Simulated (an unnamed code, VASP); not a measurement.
**FeSb: VASP beside the unnamed code**

One calculation is typed for both programs; each brings its own data sets and cutoff. How far apart do they land? The cell is taken from a series of VASP runs on this material, whose earlier steps may have relaxed, scaled or displaced it; both programs get it as it stands.

Calculated with the unnamed code; plane waves, with VASP 6.6.1 beside it; relaxation of cell and atoms at PBEsol with D3(BJ) and relaxation of cell and atoms at r2SCAN.

## Step 1: Set-up

Symmetry: P6_3/mmc, No. 194, hexagonal system. Conventional cell: a = 3.867 Å, b = 3.867 Å, c = 4.922 Å, α = 90.00°, β = 90.00°, γ = 120.00°. Nearest to Sb lie 6 Fe at 2.55 Å. Nearest to Fe lie 2 Fe at 2.46 Å and 6 Sb at 2.55 Å. Farther neighbours are not listed.

Coordinates:

```cif
data_structure
_symmetry_space_group_name_H-M 'P 1'
_symmetry_Int_Tables_number 1
_cell_length_a 3.8669
_cell_length_b 3.8669
_cell_length_c 4.9220
_cell_angle_alpha 90.000
_cell_angle_beta 90.000
_cell_angle_gamma 120.000
_cell_volume 63.74
loop_
_atom_site_label
_atom_site_type_symbol
_atom_site_fract_x
_atom_site_fract_y
_atom_site_fract_z
_atom_site_occupancy
Sb1 Sb 0.66667 0.33333 0.75000 1
Sb2 Sb 0.33333 0.66667 0.25000 1
Fe3 Fe 0.00000 0.00000 0.50000 1
Fe4 Fe 0.00000 0.00000 0.00000 1
```

## Step 2: VASP: relaxation of cell and atoms, PBEsol with D3(BJ)

The relaxed volume is the usual yardstick between codes: its relative difference is about their pressure difference at one cell divided by the bulk modulus.

Lines of VASP's logs that name or quote its potential files are left out.

INCAR reads:

```
SYSTEM = FeSb
PREC = Accurate
ENCUT = 450
EDIFF = 1E-06
NELM = 100
ISMEAR = 1
SIGMA = 0.15
LREAL = .FALSE.
ALGO = Normal
GGA = PS
IVDW = 12
NBANDS = 21
ISPIN = 2
MAGMOM = 0 0 3 -3
LMAXMIX = 4
LORBIT = 11
LWAVE = .FALSE.
LCHARG = .FALSE.
KPAR = 4
IBRION = 2
NSW = 50
ISIF = 3
EDIFFG = -0.004
```

POSCAR reads:

```
FeSb
1.0
    3.8669492190      0.0000000000      0.0000000000
   -1.9334746095      3.3488762589      0.0000000000
    0.0000000000      0.0000000000      4.9220055329
Sb Fe
2 2
Direct
    0.6666666667      0.3333333333      0.7500000000
    0.3333333333      0.6666666667      0.2500000000
    0.0000000000      0.0000000000      0.5000000000
    0.0000000000      0.0000000000      0.0000000000
```

KPOINTS reads:

```
Automatic mesh
0
Gamma
10 10 8
0 0 0
```

Potentials, in the order of the species: Sb and Fe (PBE family, release 64).

Launch:

```bash
$ mpirun -np 4 vasp_std
```

Numbers of over 12 decimals in the logs are rounded to 6 here.

The log of the run:

```text
[banner, memory and clock lines left out]
running    4 mpi-ranks, on    1 nodes
 distrk:  each k-point on    1 cores,    4 groups
 distr:  one band on    1 cores,    1 groups

 POSCAR found type information on POSCAR SbFe
 POSCAR found :  2 types and       4 ions
|                                                                             |
|               ----> ADVICE to this user running VASP <----                  |
|                                                                             |
|     You enforced a specific xc type in the INCAR file but a different       |
|     [... a line on the potential file left out ...]
|     I HOPE YOU KNOW WHAT YOU ARE DOING!                                     |
|                                                                             |

 LDA part: xc-table for (Slater+PW92), standard interpolation
 POSCAR, INCAR and KPOINTS ok, starting setup
 FFT: planning ... GRIDC
 FFT: planning ... GRID_SOFT
 FFT: planning ... GRID
 WAVECAR not read
 entering main loop
       N       E                     dE             d eps       ncg     rms          rms(c)
DAV:   1     0.152959185572E+03    0.15296E+03   -0.96486E+03  5888   0.110E+03
DAV:   2    -0.198872143248E+02   -0.17285E+03   -0.16568E+03  5895   0.265E+02
DAV:   3    -0.280558435975E+02   -0.81686E+01   -0.78767E+01  7266   0.708E+01
DAV:   4    -0.282724640247E+02   -0.21662E+00   -0.21609E+00  6948   0.113E+01
DAV:   5    -0.282795641337E+02   -0.71001E-02   -0.70992E-02  7563   0.223E+00    0.181E+01
DAV:   6    -0.311264950714E+02   -0.28469E+01   -0.34759E+01  6929   0.895E+01    0.200E+01
DAV:   7    -0.268562805233E+02    0.42702E+01   -0.25960E+01  6858   0.712E+01    0.632E+00
DAV:   8    -0.268905649451E+02   -0.34284E-01   -0.16165E+00  8373   0.999E+00    0.263E+00
DAV:   9    -0.268896543508E+02    0.91059E-03   -0.33833E-01  8664   0.623E+00    0.105E+00
DAV:  10    -0.268950444286E+02   -0.53901E-02   -0.31969E-02  8723   0.160E+00    0.925E-01
DAV:  11    -0.269009258920E+02   -0.58815E-02   -0.67573E-02  9282   0.261E+00    0.313E-01
DAV:  12    -0.269026862437E+02   -0.17604E-02   -0.12971E-02  9297   0.108E+00    0.219E-01
DAV:  13    -0.269032843728E+02   -0.59813E-03   -0.41765E-03  9595   0.659E-01    0.117E-01
DAV:  14    -0.269035697560E+02   -0.28538E-03   -0.61598E-03  9196   0.801E-01    0.424E-02
DAV:  15    -0.269036039657E+02   -0.34210E-04   -0.31938E-04  9100   0.146E-01    0.200E-02
DAV:  16    -0.269036098696E+02   -0.59039E-05   -0.70702E-05  9216   0.845E-02    0.995E-03
DAV:  17    -0.269036104386E+02   -0.56897E-06   -0.23699E-05  6048   0.475E-02    0.395E-03
DAV:  18    -0.269036106345E+02   -0.19596E-06   -0.15435E-06  4317   0.156E-02
   1 F= -.28900424E+02 E0= -.28898571E+02  d E =-.289004E+02  mag=     0.0000
[... from here on, the cycles between the ionic steps are left out ...]
   2 F= -.28900427E+02 E0= -.28898572E+02  d E =-.262299E-05  mag=     0.0000
   3 F= -.28900428E+02 E0= -.28898573E+02  d E =-.423931E-05  mag=     0.0000
   4 F= -.28900427E+02 E0= -.28898572E+02  d E =-.280299E-05  mag=    -0.0000
   5 F= -.28900427E+02 E0= -.28898576E+02  d E =-.313108E-05  mag=    -0.0000
   6 F= -.28900427E+02 E0= -.28898571E+02  d E =-.317129E-05  mag=    -0.0000
   7 F= -.28900427E+02 E0= -.28898574E+02  d E =-.267826E-05  mag=    -0.0000
   8 F= -.28900427E+02 E0= -.28898573E+02  d E =-.269609E-05  mag=     0.0000
   9 F= -.28900430E+02 E0= -.28898575E+02  d E =-.383496E-05  mag=    -0.0000
  10 F= -.28900428E+02 E0= -.28898556E+02  d E =-.189305E-05  mag=     0.0000
  11 F= -.28900432E+02 E0= -.28898563E+02  d E =-.530279E-05  mag=    -0.0000
  12 F= -.28900431E+02 E0= -.28898568E+02  d E =-.456353E-05  mag=     0.0000
 curvature:  -2.14 expect dE=-0.460E-04 dE for cont linesearch -0.272E-08
 trial: gam= 3.56391 g(F)=  0.233E-46 g(S)=  0.215E-04 ort = 0.895E-07 (trialstep = 0.618E-01)
 search vector abs. value=  0.102E-03
 bond charge predicted
       N       E                     dE             d eps       ncg     rms          rms(c)
DAV:   1    -0.269034997806E+02   -0.12223E-03   -0.25159E-05  6451   0.466E-02    0.899E-03
DAV:   2    -0.269035004172E+02   -0.63660E-06   -0.12357E-05  6636   0.567E-02    0.107E-02
DAV:   3    -0.269034987136E+02    0.17036E-05   -0.56095E-06  5534   0.385E-02    0.232E-03
DAV:   4    -0.269034985515E+02    0.16204E-06   -0.34428E-07  2955   0.540E-03
  13 F= -.28900430E+02 E0= -.28898567E+02  d E =0.658711E-06  mag=    -0.0000
 trial-energy change:    0.000001  1 .order   -0.000001   -0.000001    0.000000
 step:   0.0505(harm=  0.0505)  dis= 0.00000  next Energy=   -28.900432 (dE=-0.551E-06)
 reached required accuracy - stopping structural energy minimisation
```

From OUTCAR (step 2):

```text
ion  position               nearest neighbor table
   1  0.667  0.333  0.750-   3 2.55   4 2.55   3 2.55   4 2.55   3 2.55   4 2.55   2 3.32   2 3.32
                             2 3.32   2 3.32   2 3.32   2 3.32
   2  0.333  0.667  0.250-   3 2.55   4 2.55   3 2.55   4 2.55   3 2.55   4 2.55   1 3.32   1 3.32
                             1 3.32   1 3.32   1 3.32   1 3.32
   3  0.000  0.000  0.500-   4 2.46   4 2.46   1 2.55   2 2.55   1 2.55   2 2.55   1 2.55   2 2.55

  LATTYP: Found a hexagonal cell.
 ALAT       =     3.8669492190
 C/A-ratio  =     1.2728394541

 Subroutine GETGRP returns: Found 24 space group operations
 (whereof 12 operations were pure point group operations)

The static configuration has the point symmetry D_3d.
 The point group associated with its full space group is D_6h.

 Found     70 irreducible k-points:

   k-points           NKPTS =     70   k-points in BZ     NKDIM =     70   number of bands    NBANDS=     21

   dimension x,y,z NGX =    28 NGY =   28 NGZ =   36
   dimension x,y,z NGXF=    56 NGYF=   56 NGZF=   72

   ENCUT  =  450.0 eV  33.07 Ry    5.75 a.u.   6.69  6.69  8.51*2*pi/ulx,y,z

   NELECT =      26.0000    total number of electrons

 k-points in reciprocal lattice and weights: Automatic mesh
   0.00000000  0.00000000  0.00000000       0.001
   0.10000000  0.00000000  0.00000000       0.007
   0.20000000  0.00000000  0.00000000       0.007
   0.30000000  0.00000000  0.00000000       0.007
   0.40000000  0.00000000  0.00000000       0.007
   0.50000000  0.00000000  0.00000000       0.004
   0.10000000  0.10000000  0.00000000       0.007
   0.20000000  0.10000000  0.00000000       0.015
   0.30000000  0.10000000  0.00000000       0.015
[...]
0.40000000  0.20000000  0.50000000       0.007
   0.30000000  0.30000000  0.50000000       0.007

 Edisp (eV)   -1.99705

 average (electrostatic) potential at core
       1 -82.8264       2 -82.8264       3 -39.1677       4 -39.1677

 E-fermi :   9.5103

 spin component 1
 k-point     1 :       0.0000    0.0000    0.0000
  band No.  band energies     occupation
    ...
      6       6.7482      1.00000
      7       7.5433      1.00000
      8       7.5433      1.00000
      9       8.4968      1.00000
     10       8.4968      1.00000
     11       9.5838      0.13545
     12       9.5838      0.13545
     13      10.6165     -0.00000
     14      10.6165     -0.00000
     15      11.3664     -0.00000
    ...

 k-point     2 :       0.1000    0.0000    0.0000
  band No.  band energies     occupation
    ...
      6       6.6938      1.00000
      7       7.3791      1.00000
      8       7.4490      1.00000
      9       8.3595      1.00000
     10       8.5329      1.00000
     11       9.5733      0.17686
     12       9.5853      0.12980
     13       9.9514     -0.00013
     14      10.3313     -0.00000
     15      11.2875     -0.00000
    ...

 k-point     3 :       0.2000    0.0000    0.0000
  band No.  band energies     occupation
    ...
      7       7.0903      1.00000
      8       7.2189      1.00000
      9       8.0151      1.00000
     10       8.6304      1.00000
     11       9.0368      1.00004
     12       9.5484      0.29264
     13       9.5901      0.11283
     14       9.7237     -0.03090
     15      11.0079     -0.00000
     16      12.0295     -0.00000
    ...

 k-point     4 :       0.3000    0.0000    0.0000
  band No.  band energies     occupation
    ...
      8       6.9753      1.00000
      9       7.5875      1.00000
     10       8.5410      1.00000
     11       8.7570      1.00000
     12       9.0980      1.00036
     13       9.5200      0.44547
     14       9.5981      0.08674
     15      10.3921     -0.00000
     16      11.4683     -0.00000
     17      12.9273      0.00000
    ...

 k-point     5 :       0.4000    0.0000    0.0000
  band No.  band energies     occupation
    ...
      9       7.1110      1.00000
     10       8.2942      1.00000
     11       8.6258      1.00000
     12       8.8645      1.00000
     13       9.4797      0.66852
     14       9.5745      0.17178
     15       9.6071      0.06067
     16      10.9626     -0.00000
     17      12.5626      0.00000
     18      14.1665      0.00000
    ...

 k-point     6 :       0.5000    0.0000    0.0000
  band No.  band energies     occupation
    ...
     10       8.2055      1.00000
     11       8.4439      1.00000
     12       8.9067      1.00000
     13       9.1290      1.00096
     14       9.4975      0.57176
     15       9.6115      0.04932
     16      10.7663     -0.00000
     17      12.4649     -0.00000
     18      14.1472      0.00000
     19      14.9921      0.00000
    ...

 Edisp (eV)   -1.99693

  Total      -0.00944    -0.00944    -0.00556     0.00000     0.00000     0.00000
  in kB      -0.23733    -0.23733    -0.13981     0.00000     0.00000     0.00000
  external pressure =       -0.20 kB  Pullay stress =        0.00 kB

  energy-cutoff  :      450.00
  volume of cell :       63.74
      direct lattice vectors                 reciprocal lattice vectors
     3.865996524 -0.000000000  0.000000000     0.258665520  0.149340607  0.000000000
    -1.932998262  3.348051201 -0.000000000    -0.000000000  0.298681215  0.000000000
     0.000000000 -0.000000000  4.924149391    -0.000000000  0.000000000  0.203080760

 POSITION                                       TOTAL-FORCE (eV/Angst)
 -----------------------------------------------------------------------------------
      1.93300      1.11602      3.69311        -0.000000      0.000000      0.000000
     -0.00000      2.23203      1.23104         0.000000     -0.000000     -0.000000
      0.00000     -0.00000      2.46207         0.000000     -0.000000      0.000000
      0.00000      0.00000      0.00000         0.000000     -0.000000      0.000000
 -----------------------------------------------------------------------------------
    total drift:                                0.000000     -0.000000      0.000000

  FREE ENERGIE OF THE ION-ELECTRON SYSTEM (eV)
  ---------------------------------------------------
  free  energy   TOTEN  =       -28.9004304880 eV

  energy  without entropy=      -28.8948402861  energy(sigma->0) =      -28.89856709

 reached required accuracy - stopping structural energy minimisation

 total charge
# of ion       s       p       d       tot
------------------------------------------
    1        1.108   1.311   0.101   2.520
    2        1.108   1.311   0.101   2.520
    3        0.454   0.533   6.549   7.537
    4        0.454   0.533   6.549   7.537
--------------------------------------------------
tot          3.124   3.689  13.300  20.113

 magnetization (x)
# of ion       s       p       d       tot
------------------------------------------
    1        0.000   0.000   0.000   0.000
    2        0.000   0.000   0.000   0.000
    3        0.000   0.000   0.000   0.000
    4       -0.000  -0.000  -0.000  -0.000
--------------------------------------------------
tot          0.000   0.000   0.000   0.000

[... 1 further part left out ...]
```

(Continued in part 2 of 3.)

[Lines on the potential files, build, host, timing and source positions are cut from VASP's logs without a mark.]

[Logs are printed without paths, hosts, clocks, repeated set-up lines and the standing remarks that a program may print on its own settings, such as how far it seeks lower states.]

[Hosts, paths, dates, database ids (printed as entryN), source tags and the programs' standing remarks are cut or masked in the printed files.]
